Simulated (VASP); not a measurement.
**ZrBrN: single point with r2SCAN**

The system is ZrBrN.

```
Zr Br N
1.0
     3.47944    0.00000    0.00000
    -1.73972    3.01328    0.00000
     0.00000    0.00000   12.30497
Zr Br N
2 2 2
Direct
  0.00000 0.00000 0.81065
  0.00000 0.00000 0.18935
  0.66667 0.33333 0.35333
  0.33333 0.66667 0.64667
  0.66667 0.33333 0.85749
  0.33333 0.66667 0.14251
```

```
Program                : VASP 6.6.1
Task                   : single point
Functional             : r2SCAN
Potentials or basis    : VASP PAW PBE potentials, release 64 (Zr_sv, Br, N)
Cutoff                 : 520 eV
k mesh                 : 5 × 5 × 2
Occupations            : fermi-dirac, width 0.02 eV
Spin                   : no spin polarisation
Dipole correction      : no
Further INCAR settings : ALGO = Normal; EDIFF = 1e-07; NBANDS = 33
```

| Property | Result |
| --- | --- |
| Pressure | 0.1 GPa |
| Largest force | 0.030 eV/Å |
| Band gap on the k mesh | 3.45 eV (least direct gap 3.71 eV) |

Forces on the atoms (eV/Å):
```
Zr   0.000  0.000 -0.028
Zr   0.000  0.000  0.028
Br   0.000  0.000  0.003
Br   0.000  0.000 -0.003
N    0.000  0.000  0.030
N    0.000  0.000 -0.030
```

Stress tensor (GPa, compression positive):
```
 0.18  0.00  0.00
 0.00  0.18  0.00
 0.00  0.00 -0.03
```

Levels at points of the mesh, in eV from the valence-band top:
| k point | band 21 | band 22 | band 23 | band 24 | band 25 | band 26 | band 27 | band 28 |
| --- | --- | --- | --- | --- | --- | --- | --- | --- |
| (0.00, 0.00, 0.00) | -0.04 | -0.04 | 0.00 | 0.00 | 4.01 | 4.01 | 4.06 | 4.06 |
| (0.00, 0.00, 0.50) | -0.04 | -0.04 | 0.00 | 0.00 | 4.01 | 4.01 | 4.07 | 4.07 |

Wall time 2.7 min on 1 thread of Intel(R) Xeon(R) Platinum 8488C (Sapphire Rapids), with other jobs on the host, peak memory 0.3 GiB.

Caveat: the PAW data sets were made with another functional, which shifts forces and pressure a little. A k mesh can miss the band edges.
